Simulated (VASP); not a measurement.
# Ti2CuSb3 (P-4m2) in VASP: notebook, part 2 of 2

VASP 6.6.1. Earlier steps stand in the parts before.

## 3. Single point, PBEsol (biaxial strain in the a-b plane: -6.0 %)

INCAR reads:

```
SYSTEM = Ti2CuSb3
  PREC = Accurate
  ENCUT = 520
  EDIFF = 1E-6
  ISMEAR = 0
  SIGMA = 0.1
  LREAL = .False.
  LASPH = .True.
  NELM = 80
  ALGO = Normal
  ISIF = 2
  LWAVE = .False.
  LCHARG = .False.
  GGA = PS
  NBANDS = 34
```

KPOINTS reads:

```
Automatic mesh
0
Gamma
  10 10 6
  0 0 0
```

POSCAR reads:

```
Ti2CuSb3
1.0
    3.5237980994      0.0000000000      0.0000000000
    0.0000000000      3.5237980994      0.0000000000
    0.0000000000      0.0000000000      8.4655994463
Ti Cu Sb
2 1 3
Direct
    0.0000000000      0.5000000000      0.7397022424
    0.5000000000      0.0000000000      0.2602977576
    0.0000000000      0.0000000000      0.0000000000
    0.0000000000      0.5000000000      0.3824614193
    0.5000000000      0.0000000000      0.6175385807
    0.5000000000      0.5000000000      0.0000000000
```

Potentials or basis: VASP PAW PBE potentials, release 64 (Ti_sv, Cu, Sb).

Command:

```
cat potpaw_PBE.64/Ti_sv/POTCAR potpaw_PBE.64/Cu/POTCAR potpaw_PBE.64/Sb/POTCAR > POTCAR
mpirun -np 1 vasp_std > vasp.out
```

It took 3.7 min on 1 thread of AMD EPYC 9R45 (Zen 5), shared host; peak memory 0.39 GiB.

It converged, with:

| Item | Value |
| --- | --- |
| Free energy | -36.1356 eV |
| Pressure | 13.0 GPa |
| Largest force | 0.212 eV/Å |
| Band gap on the k mesh | zero (bands 25 and 26 overlap by 2.59 eV) |

Forces on the atoms (eV/Å):
```
Ti   0.000  0.000  0.135
Ti   0.000  0.000 -0.135
Cu   0.000  0.000  0.000
Sb   0.000  0.000  0.212
Sb   0.000  0.000 -0.212
Sb   0.000  0.000  0.000
```

Stress tensor (GPa, compression positive):
```
18.39  0.00  0.00
 0.00 18.39  0.00
 0.00  0.00  2.10
```

Levels at points of the mesh, in eV from the Fermi level:
```csv
k point,band 23,band 24,band 25,band 26,band 27,band 28
"(0.00, 0.00, 0.00)",-0.53,-0.53,0.60,0.65,0.65,1.42
"(0.50, 0.00, 0.00)",-0.89,-0.81,-0.01,0.73,1.06,2.01
"(0.50, 0.50, 0.00)",-2.11,-2.07,-2.07,-1.95,0.03,2.29
"(0.00, 0.00, 0.50)",-0.86,-0.82,0.61,1.24,1.24,1.25
"(0.50, 0.00, 0.50)",-0.85,-0.28,0.04,0.82,1.16,2.15
"(0.50, 0.50, 0.50)",-2.13,-2.05,-1.68,-1.68,0.06,1.94
```

Caveat: the cell differs from its parent crystal (biaxial strain in the a-b plane: -6.0 %); the cell stands under pressure; the PAW data sets were made with another functional, which shifts forces and pressure a little; spin-orbit coupling is left out, which moves the levels of the heavy elements.

## 4. Single point, PBEsol (biaxial strain in the a-b plane: -6.0 %, then relaxed in part)

INCAR reads:

```
  ALGO = Normal
  EDIFF = 1E-6
  ENCUT = 520
  GGA = PS
  ISIF = 2
  ISMEAR = 0
  LASPH = T
  LCHARG = T
  LELF = T
  LREAL = F
  LVHAR = T
  LWAVE = F
  NBANDS = 34
  NELM = 60
  PREC = Accurate
  SIGMA = 0.1
```

KPOINTS reads:

```
k-points
0
Gamma
  10 10 6
```

POSCAR reads:

```
Ti2CuSb3
1.0
    3.5237980994      0.0000000000      0.0000000000
    0.0000000000      3.5237980994      0.0000000000
    0.0000000000      0.0000000000      8.5653772180
Ti Cu Sb
2 1 3
Direct
    0.0000000000      0.5000000000      0.7413808242
    0.5000000000      0.0000000000      0.2586191758
    0.0000000000      0.0000000000      0.0000000000
    0.0000000000      0.5000000000      0.3860074067
    0.5000000000      0.0000000000      0.6139925933
    0.5000000000      0.5000000000      0.0000000000
```

Command:

```
cat potpaw_PBE.64/Ti_sv/POTCAR potpaw_PBE.64/Cu/POTCAR potpaw_PBE.64/Sb/POTCAR > POTCAR
mpirun -np 1 vasp_std > vasp.out
```

It took 3.9 min on 1 thread of AMD EPYC 9R45 (Zen 5), shared host; peak memory 0.39 GiB.

Results (log left out):

```yaml
Free_energy: -36.1526 eV
Pressure: 11.2 GPa
Largest_force: 0.014 eV/Å
Band_gap_on_the_k_mesh: zero (bands 25 and 26 overlap by 2.52 eV)
```

Forces on the atoms (eV/Å):
```
Ti   0.000  0.000 -0.007
Ti   0.000  0.000  0.007
Cu   0.000  0.000  0.000
Sb   0.000  0.000 -0.014
Sb   0.000  0.000  0.014
Sb   0.000  0.000  0.000
```

Stress tensor (GPa, compression positive):
```
16.69  0.00  0.00
 0.00 16.69  0.00
 0.00  0.00  0.20
```

Levels at points of the mesh, in eV from the Fermi level:
```csv
k point,band 22,band 23,band 24,band 25,band 26,band 27,band 28,band 29
"(0.00, 0.00, 0.00)",-0.76,-0.50,-0.50,0.49,0.63,0.63,1.45,1.46
"(0.50, 0.00, 0.00)",-0.89,-0.78,-0.71,-0.09,0.72,1.05,2.00,2.13
"(0.50, 0.50, 0.00)",-2.15,-2.12,-2.12,-2.07,-1.99,0.09,2.28,2.28
"(0.00, 0.00, 0.50)",-0.86,-0.82,-0.80,0.50,1.15,1.25,1.25,1.44
"(0.50, 0.00, 0.50)",-0.80,-0.75,-0.31,0.00,0.81,1.15,2.15,2.17
"(0.50, 0.50, 0.50)",-2.15,-2.14,-2.06,-1.76,-1.76,0.11,1.88,1.88
```

Caveat: the cell differs from its parent crystal (biaxial strain in the a-b plane: -6.0 %, then relaxed in part); the cell stands under pressure; the PAW data sets were made with another functional, which shifts forces and pressure a little; spin-orbit coupling is left out, which moves the levels of the heavy elements.

## 5. Single point, PBEsol (biaxial strain in the a-b plane: -4.0 %)

INCAR reads:

```
ALGO = Normal
EDIFF = 1E-6
ENCUT = 520
GGA = PS
ISIF = 2
ISMEAR = 0
LASPH = T
LCHARG = F
LREAL = F
LWAVE = F
NBANDS = 34
NELM = 100
PREC = Accurate
SIGMA = 0.1
```

KPOINTS is that of step 4.

POSCAR reads:

```
Ti2CuSb3
1.0
    3.5987725271      0.0000000000      0.0000000000
    0.0000000000      3.5987725271      0.0000000000
    0.0000000000      0.0000000000      8.3675423099
Ti Cu Sb
2 1 3
Direct
    0.0000000000      0.5000000000      0.7385411377
    0.5000000000      0.0000000000      0.2614588623
    0.0000000000      0.0000000000      0.0000000000
    0.0000000000      0.5000000000      0.3789219870
    0.5000000000      0.0000000000      0.6210780130
    0.5000000000      0.5000000000      0.0000000000
```

Command:

```
cat potpaw_PBE.64/Ti_sv/POTCAR potpaw_PBE.64/Cu/POTCAR potpaw_PBE.64/Sb/POTCAR > POTCAR
mpirun -np 1 vasp_std > vasp.out
```

Wall time 3.5 min (1 thread of AMD EPYC 9R45 (Zen 5), shared host); peak memory 0.39 GiB.

The run converged. Its results:

| Quantity | Value |
| --- | --- |
| Free energy | -36.5214 eV |
| Pressure | 7.8 GPa |
| Largest force | 0.202 eV/Å |
| Band gap on the k mesh | zero (bands 25 and 26 overlap by 2.53 eV) |

Forces on the atoms (eV/Å):
```
Ti   0.000  0.000  0.083
Ti   0.000  0.000 -0.083
Cu   0.000  0.000  0.000
Sb   0.000  0.000  0.202
Sb   0.000  0.000 -0.202
Sb   0.000  0.000  0.000
```

Stress tensor (GPa, compression positive):
```
11.17  0.00  0.00
 0.00 11.17  0.00
 0.00  0.00  1.08
```

Levels at points of the mesh, in eV from the Fermi level:
```
           k point  band 22  band 23  band 24  band 25  band 26  band 27  band 28  band 29
(0.00, 0.00, 0.00)    -0.78    -0.71    -0.71     0.63     0.63     0.72     1.27     1.28
(0.50, 0.00, 0.00)    -1.00    -0.95    -0.89     0.16     0.61     0.97     1.87     1.93
(0.50, 0.50, 0.00)    -2.17    -2.07    -1.95    -1.95    -1.75    -0.02     2.09     2.09
(0.00, 0.00, 0.50)    -0.98    -0.88    -0.74     0.72     1.10     1.12     1.12     1.26
(0.50, 0.00, 0.50)    -1.05    -1.00    -0.23     0.11     0.71     1.08     1.95     1.97
(0.50, 0.50, 0.50)    -2.27    -1.99    -1.90    -1.51    -1.51    -0.01     1.88     1.88
```

Caveat: the cell differs from its parent crystal (biaxial strain in the a-b plane: -4.0 %); the cell stands under pressure; the PAW data sets were made with another functional, which shifts forces and pressure a little; spin-orbit coupling is left out, which moves the levels of the heavy elements.

## 6. Single point, PBEsol (biaxial strain in the a-b plane: -4.0 %, then relaxed in part)

INCAR reads:

```
PREC = Accurate
ENCUT = 520
EDIFF = 1E-6
ISMEAR = 0
SIGMA = 0.1
LREAL = F
LASPH = T
NELM = 100
ALGO = Normal
ISIF = 2
LWAVE = F
LCHARG = T
GGA = PS
LELF = T
LVHAR = T
NBANDS = 34
```

KPOINTS reads:

```
regular mesh
0
Gamma
  10 10 6
```

POSCAR reads:

```
Ti2CuSb3
1.0
    3.5987725271      0.0000000000      0.0000000000
    0.0000000000      3.5987725271      0.0000000000
    0.0000000000      0.0000000000      8.4232435187
Ti Cu Sb
2 1 3
Direct
    0.0000000000      0.5000000000      0.7397022424
    0.5000000000      0.0000000000      0.2602977576
    0.0000000000      0.0000000000      0.0000000000
    0.0000000000      0.5000000000      0.3824614193
    0.5000000000      0.0000000000      0.6175385807
    0.5000000000      0.5000000000      0.0000000000
```

Potentials or basis: VASP PAW PBE potentials, release 64 (Ti_sv, Cu, Sb).

Command:

```
cat potpaw_PBE.64/Ti_sv/POTCAR potpaw_PBE.64/Cu/POTCAR potpaw_PBE.64/Sb/POTCAR > POTCAR
mpirun -np 1 vasp_std > vasp.out
```

Wall time 3.4 min (1 thread of AMD EPYC 9R45 (Zen 5), shared host); peak memory 0.39 GiB.

It converged, with:

* Free energy: -36.5308 eV
* Pressure: 6.9 GPa
* Largest force: 0.010 eV/Å
* Band gap on the k mesh: zero (bands 25 and 26 overlap by 2.45 eV)

Forces in eV/Å, atoms in the order of the input:
```
Ti   0.000  0.000 -0.007
Ti   0.000  0.000  0.007
Cu   0.000  0.000  0.000
Sb   0.000  0.000 -0.010
Sb   0.000  0.000  0.010
Sb   0.000  0.000  0.000
```

Stress tensor (GPa, compression positive):
```
10.21  0.00  0.00
 0.00 10.21  0.00
 0.00  0.00  0.17
```

Levels at points of the mesh, in eV from the Fermi level:
```csv
k point,band 23,band 24,band 25,band 26,band 27,band 28
"(0.00, 0.00, 0.00)",-0.69,-0.69,0.62,0.62,0.64,1.30
"(0.50, 0.00, 0.00)",-0.87,-0.86,0.10,0.61,0.96,1.87
"(0.50, 0.50, 0.00)",-2.03,-2.00,-2.00,-1.77,0.02,2.10
"(0.00, 0.00, 0.50)",-0.85,-0.73,0.61,1.04,1.15,1.15
"(0.50, 0.00, 0.50)",-0.92,-0.26,0.08,0.71,1.07,1.97
"(0.50, 0.50, 0.50)",-1.98,-1.91,-1.58,-1.58,0.04,1.86
```

Caveat: the cell differs from its parent crystal (biaxial strain in the a-b plane: -4.0 %, then relaxed in part); the cell stands under pressure; the PAW data sets were made with another functional, which shifts forces and pressure a little; spin-orbit coupling is left out, which moves the levels of the heavy elements.

## 7. The runs side by side

| cell | gap on the mesh (eV) | pressure (GPa) | largest force (eV/Å) |
| --- | --- | --- | --- |
| a = 3.974, b = 3.974, c = 8.662 Å, 6 atoms, atomic positions A | none | -12.3 | 0.01 |
| a = 3.524, b = 3.524, c = 8.466 Å, 6 atoms, atomic positions B | none | 13.0 | 0.21 |
| a = 3.524, b = 3.524, c = 8.565 Å, 6 atoms, atomic positions C | none | 11.2 | 0.01 |
| a = 3.599, b = 3.599, c = 8.368 Å, 6 atoms, atomic positions D | none | 7.8 | 0.20 |
| a = 3.599, b = 3.599, c = 8.423 Å, 6 atoms, atomic positions B | none | 6.9 | 0.01 |

Alike in all rows: task single point; level PBEsol; potentials or basis VASP PAW PBE potentials, release 64 (Ti_sv, Cu, Sb); no spin polarisation; k mesh 10 × 10 × 6; cutoff (eV) 520; smearing gaussian 0.1 eV.

Caveats: the PAW data sets were made with another functional, which shifts forces and pressure a little; spin-orbit coupling is left out, which moves the levels of the heavy elements; the cell stands under pressure (at least some runs); the cell stands under tension (at least some runs).

Total energies depend on the potentials used, so only differences within one code and one set of settings carry meaning.
